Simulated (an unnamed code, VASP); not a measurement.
# One calculation of TiAs, two programs

```xyz
8
Lattice="3.6445 0.0000 0.0000 -1.8222 3.1562 0.0000 0.0000 0.0000 12.0435" Properties=species:S:1:pos:R:3 pbc="T T T"
Ti    0.0000    2.1041    1.4150
Ti    1.8222    1.0521    7.4368
Ti    1.8222    1.0521   10.6285
Ti    0.0000    2.1041    4.6067
As    0.0000    0.0000    0.0000
As    0.0000    0.0000    6.0217
As    0.0000    2.1041    9.0326
As    1.8222    1.0521    3.0109
```

Alike in both runs: task single point; functional PBE; dispersion D3(BJ); k mesh 6 × 6 × 2; occupations gaussian, width 0.1 eV; no spin polarisation.

|  | VASP | unnamed code |
| --- | --- | --- |
| version | VASP 6.6.1 | unnamed code |
| potentials or method | VASP PAW PBE potentials, release 64 (Ti_sv, As) | scalar-relativistic, plane waves, PAW |
| plane-wave cutoff (eV) | 520 | 420 |
| valence electrons in the cell | 68 | 108 |

|  | VASP | unnamed code | unnamed code less VASP |
| --- | --- | --- | --- |
| gap on the k mesh at the Fermi level (eV) | none | none | - |
| pressure (GPa) | -4.3 | -4.4 | -0.14 |
| largest component of the traceless stress (GPa) | 0.21 | 0.20 | -0.003 |
| rms of the force components (eV/Å) | 0.011 | 0.015 | +0.0036 |

Atom by atom the forces differ by 0.004 eV/Å (rms over components). A gap of «none» marks a metal or a gap that the smearing closes. With one functional, cell and mesh, what is left measures potentials, basis and numerics. The two sets of potentials don't hold the same shells in valence. The unnamed code warned: «structure_snapped_to_symmetry».

Caveats: pairwise dispersion overbinds metals, which lowers pressure and volume.

Time and hardware:

- unnamed code: 7.2 s of wall time on 1 thread of an Arm Neoverse V1, started by `dft run input.yaml --threads 1 --pin off --max-ram 2560MiB --backend cpu --events-out ev --progress --plain --runs-dir out`.

Each time is that of a single run on a host shared with other jobs, which can slow it. A run may also have computed things that aren't shown. The unnamed code was a development build. These times show the scale of the cost.
